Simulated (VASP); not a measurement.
# Mg2Rh (I4/mmm) in VASP: single point with PBEsol

Aim: the single point of Mg2Rh with PBEsol.

Everything below comes from runs of VASP 6.6.1. Logs are shortened: lines on timing, memory, paths and dates and some standing lists are left out, and cuts for length are marked.

### Step 1. The cell of the first run

The structure is tetragonal, space group I4/mmm (No. 139). Conventional cell: a = 3.231 Å, b = 3.231 Å, c = 9.920 Å, α = 90.00°, β = 90.00°, γ = 90.00°. Within 3.6 Å of Mg (site symmetry 4mm) lie 5 Rh at 2.70 to 3.53 Å and 9 Mg at 2.86 to 3.23 Å. Within 3.6 Å of Rh (site symmetry 4/mmm) lie 10 Mg at 2.70 to 3.53 Å and 4 Rh at 3.23 Å.

### Step 2. Single point, PBEsol (biaxial strain in the a-b plane: +2.0 %)

The input, INCAR:

```
SYSTEM = Mg2Rh
PREC = Accurate
ENCUT = 520
EDIFF = 1E-7
ISMEAR = 0
SIGMA = 0.1
LREAL = .False.
LASPH = .True.
NELM = 100
ALGO = Normal
ISIF = 2
LWAVE = .False.
LCHARG = .False.
GGA = PS
NBANDS = 28
```

The input, KPOINTS:

```
regular mesh
0
Gamma
  12 12 4
  0 0 0
```

The input, POSCAR:

```
Mg2Rh
1.0
    3.2311418679      0.0000000000      0.0000000000
    0.0000000000      3.2311418679      0.0000000000
    0.0000000000      0.0000000000      9.9202356947
Mg Rh
4 2
Direct
    0.5000000000      0.5000000000      0.1443452913
    0.0000000000      0.0000000000      0.3556547087
    0.0000000000      0.0000000000      0.6443452913
    0.5000000000      0.5000000000      0.8556547087
    0.0000000000      0.0000000000      0.0000000000
    0.5000000000      0.5000000000      0.5000000000
```

Potentials or basis: VASP PAW PBE potentials, release 64 (Mg, Rh_pv).

Launch:

```bash
cat potpaw_PBE.64/Mg/POTCAR potpaw_PBE.64/Rh_pv/POTCAR > POTCAR
mpirun -np 1 vasp_std > vasp.out
```

OUTCAR:

```text
SYSTEM = Mg2Rh
   PREC = Accurate
   ENCUT = 520
   EDIFF = 1E-7
   ISMEAR = 0
   LREAL = .False.
   LASPH = .True.
   NELM = 100
   ISIF = 2
   GGA = PS

 ion  position               nearest neighbor table
   1  0.500  0.500  0.144-   5 2.70   5 2.70   5 2.70   5 2.70   4 2.86   2 3.10   2 3.10   2 3.10
                             2 3.10
   2  0.000  0.000  0.356-   6 2.70   6 2.70   6 2.70   6 2.70   3 2.86   1 3.10   1 3.10   1 3.10
                             1 3.10
   3  0.000  0.000  0.644-   6 2.70   6 2.70   6 2.70   6 2.70   2 2.86   4 3.10   4 3.10   4 3.10
                             4 3.10
   4  0.500  0.500  0.856-   5 2.70   5 2.70   5 2.70   5 2.70   1 2.86   3 3.10   3 3.10   3 3.10
                             3 3.10
   5  0.000  0.000  0.000-   1 2.70   4 2.70   1 2.70   4 2.70   1 2.70   4 2.70   1 2.70   4 2.70

   6  0.500  0.500  0.500-   2 2.70   3 2.70   2 2.70   3 2.70   2 2.70   3 2.70   2 2.70   3 2.70

  LATTYP: Found a simple tetragonal cell.
 ALAT       =     3.2311418679
 C/A-ratio  =     3.0701950271

  Lattice vectors:

 A1 = (   3.2311418679,   0.0000000000,   0.0000000000)
 A2 = (   0.0000000000,   3.2311418679,   0.0000000000)
 A3 = (   0.0000000000,   0.0000000000,   9.9202356947)

Analysis of symmetry for initial positions (statically):
=====================================================================
 Subroutine PRICEL returns following result:

  LATTYP: Found a body centered tetragonal cell.
 ALAT       =     3.2311418679
 C/A-ratio  =     3.0701950271

  Lattice vectors:

 A1 = (  -1.6155709340,   1.6155709339,   4.9601178474)
 A2 = (   1.6155709339,  -1.6155709339,   4.9601178474)
 A3 = (   1.6155709340,   1.6155709340,  -4.9601178474)

   2 primitive cells build up your supercell.

 Routine SETGRP: Setting up the symmetry group for a
 simple tetragonal supercell.

 Subroutine GETGRP returns: Found 16 space group operations
 (whereof 16 operations were pure point group operations)
 out of a pool of 16 trial point group operations.

The static configuration has the point symmetry D_4h.

Analysis of symmetry for dynamics (positions and initial velocities):
=====================================================================
 Subroutine PRICEL returns following result:

  LATTYP: Found a body centered tetragonal cell.
 ALAT       =     3.2311418679
 C/A-ratio  =     3.0701950271

  Lattice vectors:

 A1 = (  -1.6155709340,   1.6155709339,   4.9601178474)
 A2 = (   1.6155709339,  -1.6155709339,   4.9601178474)
 A3 = (   1.6155709340,   1.6155709340,  -4.9601178474)

   2 primitive cells build up your supercell.

 Routine SETGRP: Setting up the symmetry group for a
 simple tetragonal supercell.

 Subroutine GETGRP returns: Found 16 space group operations
 (whereof 16 operations were pure point group operations)
 out of a pool of 16 trial point group operations.

The dynamic configuration has the point symmetry D_4h.

 Subroutine INISYM returns: Found 16 space group operations
 (whereof 16 operations are pure point group operations),
 and found     2 'primitive' translations

----------------------------------------------------------------------------------------

                                     Primitive cell

  volume of cell :      51.7850

  direct lattice vectors                    reciprocal lattice vectors
    -1.615570934  1.615570934  4.960117847    -0.000000000  0.309488113  0.100804057
     1.615570934 -1.615570934  4.960117847     0.309488113  0.000000000  0.100804057
     1.615570934  1.615570934 -4.960117847     0.309488113  0.309488113  0.000000000

  length of vectors
     5.461035428  5.461035428  5.461035428     0.325490937  0.325490937  0.437682287

  position of ions in fractional coordinates (direct lattice)
     0.644345291  0.644345291  0.000000000
     0.355654709  0.355654709  0.000000000
     0.000000000  0.000000000  0.000000000

  ion indices of the primitive-cell ions
   primitive index   ion index
                 1           1
                 2           4
                 3           6

----------------------------------------------------------------------------------------

 KPOINTS: regular mesh

Automatic generation of k-mesh.
 Grid dimensions read from file:
 generate k-points for:   12   12    4

 Generating k-lattice:

  Cartesian coordinates                     Fractional coordinates (reciprocal lattice)
     0.025790676  0.000000000  0.000000000     0.083333333  0.000000000  0.000000000
     0.000000000  0.025790676  0.000000000     0.000000000  0.083333333  0.000000000
     0.000000000  0.000000000  0.025201014     0.000000000  0.000000000  0.250000000

  Length of vectors
     0.025790676  0.025790676  0.025201014

  Shift w.r.t. Gamma in fractional coordinates (k-lattice)
     0.000000000  0.000000000  0.000000000

 Subroutine IBZKPT returns following result:
 ===========================================

 Found     84 irreducible k-points:

 Following reciprocal coordinates:
            Coordinates               Weight
  0.000000  0.000000  0.000000      1.000000
  0.083333  0.000000  0.000000      4.000000
  0.166667  0.000000  0.000000      4.000000
  0.250000  0.000000  0.000000      4.000000
  0.333333  0.000000  0.000000      4.000000
  0.416667  0.000000  0.000000      4.000000
[... 16 lines left out ...]
  0.333333  0.333333  0.000000      4.000000
  0.416667  0.333333  0.000000      8.000000
 [... further k-points ...]
   k-points           NKPTS =     84   k-points in BZ     NKDIM =     84   number of bands    NBANDS=     28
   number of dos      NEDOS =    301   number of ions     NIONS =      6
   total plane-waves  NPLWV =  46080
   dimension x,y,z NGX =    24 NGY =   24 NGZ =   80
   dimension x,y,z NGXF=    48 NGYF=   48 NGZF=  160
   ions per type =               4   2
   NGX,Y,Z   is equivalent  to a cutoff of  12.35, 12.35, 13.41 a.u.
   NGXF,Y,Z  is equivalent  to a cutoff of  24.70, 24.70, 26.81 a.u.
 SYSTEM =  Mg2Rh
   PREC   = accura    normal or accurate (medium, high low for compatibility)
   ISTART =      0    job   : 0-new  1-cont  2-samecut
   ICHARG =      2    charge: 1-file 2-atom 10-const
   ISPIN  =      1    spin polarized calculation?
   LNONCOLLINEAR =      F non collinear calculations
   LSORBIT =      F    spin-orbit coupling
   LASPH  =      T    aspherical Exc in radial PAW
   ENCUT  =  520.0 eV  38.22 Ry    6.18 a.u.   6.01  6.01 18.45*2*pi/ulx,y,z
   NELM   =    100;   NELMIN=  2; NELMDL= -5     # of ELM steps
   EDIFF  = 0.1E-06   stopping-criterion for ELM
   LREAL  =      F    real-space projection
   EDIFFG = 0.1E-05   stopping-criterion for IOM
   NSW    =      0    number of steps for IOM
   IBRION =     -1    ionic relax: 0-MD 1-quasi-New 2-CG
   NFREE  =      0    steps in history (QN), initial steepest desc. (CG)
   ISIF   =      2    stress and relaxation
   ISYM   =      2    0-nonsym 1-usesym 2-fastsym
   POTIM  = 0.5000    time-step for ionic-motion
   TEBEG  =    0.0;   TEEND  =   0.0 temperature during run
   PSTRESS=    0.0 pullay stress
   NELECT =      38.0000    total number of electrons
   NUPDOWN=      -1.0000    fix difference up-down
   EMIN   =  10.00;   EMAX   =-10.00  energy-range for DOS
   EFERMI =   0.00;   METHOD = LEGACY
   ISMEAR =     0;   SIGMA  =   0.10  broadening in eV -4-tet -1-fermi 0-gaus
   EFERMI_NEDOS =   21; number of points for ismear=-14 and -15
   IALGO  =     38    algorithm
   IMIX   =      4    mixing-type and parameters
     AMIX     =   0.40;   BMIX     =  1.00
     AMIX_MAG =   1.60;   BMIX_MAG =  1.00
  volume/ion in A,a.u.               =      17.26       116.49
  Fermi-wavevector in a.u.,A,eV,Ry     =   1.171992  2.214744 18.688493  1.373565
  Thomas-Fermi vector in A             =   2.308427
   LORBIT       =      0    0 simple, 1 ext, 2 COOP (PROOUT), +10 PAW based schemes
   GGA     = PS    functional components
   LHFCALC =     F    Hartree Fock is set to
   AEXX    =    0.0000 exact exchange contribution
   IVDW    =     0    specifies the selected vdW correction
   LEPSILON=     F    determine dielectric tensor
   LRPA    =     F    only Hartree local field effects (RPA)
 non-spin polarized calculation
 Gauss-broadening in eV      SIGMA  =   0.10
  energy-cutoff  :      520.00
  volume of cell :      103.57
 maximum number of plane-waves:      2826
   NGX = 13   NGY = 13   NGZ = 37

 number of electron      38.0000010 magnetization

 Free energy of the ion-electron system (eV)
  ---------------------------------------------------
  ext. energy  EPLUGINS =         0.00000000
  ---------------------------------------------------
  free energy    TOTEN  =       -25.35795329 eV

  energy without entropy =      -25.34791332  energy(sigma->0) =      -25.35293331

 E-fermi :   5.0503     XC(G=0): -10.4842

 val. band max:        5.0198054347   @ k =   0.4167   0.0833   0.2500
 cond. band min:       5.0738055247   @ k =   0.0833   0.0833   0.0000
 fundamental gap:      0.0540000900
 Fermi energy:         5.0502843325

 k-point     1 :       0.0000    0.0000    0.0000
  band No.  band energies     occupation
      1     -40.4360      2.00000
      2     -40.4360      2.00000
      3     -40.4360      2.00000
      4     -40.4360      2.00000
      5     -40.3996      2.00000
      6     -40.3996      2.00000
[... 20 lines left out ...]
     27      13.1781      0.00000
     28      13.1781      0.00000

 k-point     2 :       0.0833    0.0000    0.0000
  band No.  band energies     occupation
      1     -40.4398      2.00000
      2     -40.4398      2.00000
      3     -40.4357      2.00000
      4     -40.4357      2.00000
      5     -40.3993      2.00000
      6     -40.3992      2.00000
[... 20 lines left out ...]
     27      13.2585      0.00000
     28      13.3654      0.00000

 k-point     3 :       0.1667    0.0000    0.0000
  band No.  band energies     occupation
      1     -40.4502      2.00000
      2     -40.4502      2.00000
      3     -40.4349      2.00000
      4     -40.4349      2.00000
      5     -40.3983      2.00000
      6     -40.3982      2.00000
[... 616 lines left out ...]
      3     -40.4742      2.00000
      4     -40.4742      2.00000
      5     -40.3921      2.00000
      6     -40.3920      2.00000
[... 20 lines left out ...]
     27      10.4868      0.00000
     28      11.6386      0.00000

 k-point    24 :       0.4167    0.3333    0.0000
  band No.  band energies     occupation
      1     -40.4846      2.00000
      2     -40.4846      2.00000
      3     -40.4735      2.00000
      4     -40.4735      2.00000
      5     -40.3912      2.00000
      6     -40.3912      2.00000
[... 20 lines left out ...]
     27      10.6234      0.00000
     28      10.9711      0.00000

 [... further k-points ...]

------------------------ aborting loop because EDIFF is reached ----------------------------------------

  FORCE on cell =-STRESS in cart. coord.  units (eV):
  Direction    XX          YY          ZZ          XY          YZ          ZX
  --------------------------------------------------------------------------------------
  -------------------------------------------------------------------------------------
  Total       -2.2819162     -2.2819162     -1.0708089      0.0000000      0.0000000     -0.0000000
  in kB      -35.3001242    -35.3001242    -16.5648886      0.0000000      0.0000000     -0.0000000
  external PRESSURE =     -29.0550457 kB  Pullay stress =       0.0000000 kB

 VOLUME and BASIS-vectors are now :
 -----------------------------------------------------------------------------
  energy-cutoff  :      520.00
  volume of cell :      103.57
      direct lattice vectors                 reciprocal lattice vectors
     3.231141868  0.000000000  0.000000000     0.309488113  0.000000000  0.000000000
     0.000000000  3.231141868  0.000000000     0.000000000  0.309488113  0.000000000
     0.000000000  0.000000000  9.920235695     0.000000000  0.000000000  0.100804057

 POSITION                                       TOTAL-FORCE (eV/Angst)
 -----------------------------------------------------------------------------------
      1.61557      1.61557      1.43194        -0.000000     -0.000000     -0.068785
      0.00000      0.00000      3.52818        -0.000000     -0.000000      0.068785
      0.00000      0.00000      6.39206        -0.000000     -0.000000     -0.068785
      1.61557      1.61557      8.48830        -0.000000     -0.000000      0.068785
      0.00000      0.00000      0.00000        -0.000000     -0.000000      0.000000
      1.61557      1.61557      4.96012         0.000000      0.000000      0.000000
 -----------------------------------------------------------------------------------
    total drift:                                0.000000      0.000000      0.000000

  FREE ENERGIE OF THE ION-ELECTRON SYSTEM (eV)
  ---------------------------------------------------
  free  energy   TOTEN  =       -25.3579532919 eV

  energy  without entropy=      -25.3479133192  energy(sigma->0) =      -25.35293331
```

Run time: 2 min. Hardware: 1 thread of Intel Xeon Platinum 8488C (Sapphire Rapids), shared host; peak memory 0.34 GiB.

What came out:

```yaml
Free_energy: -25.3580 eV
Pressure: -2.9 GPa
Largest_force: 0.069 eV/Å
Band_gap_on_the_k_mesh: zero (bands 19 and 20 overlap by 2.28 eV)
```

Forces on the atoms (eV/Å):
```
Mg   0.000  0.000 -0.069
Mg   0.000  0.000  0.069
Mg   0.000  0.000 -0.069
Mg   0.000  0.000  0.069
Rh   0.000  0.000  0.000
Rh   0.000  0.000  0.000
```

Stress tensor (GPa, compression positive):
```
-3.53  0.00  0.00
 0.00 -3.53  0.00
 0.00  0.00 -1.66
```

Caveat: the cell differs from its parent crystal (biaxial strain in the a-b plane: +2.0 %); the PAW data sets were made with another functional, which shifts forces and pressure a little.
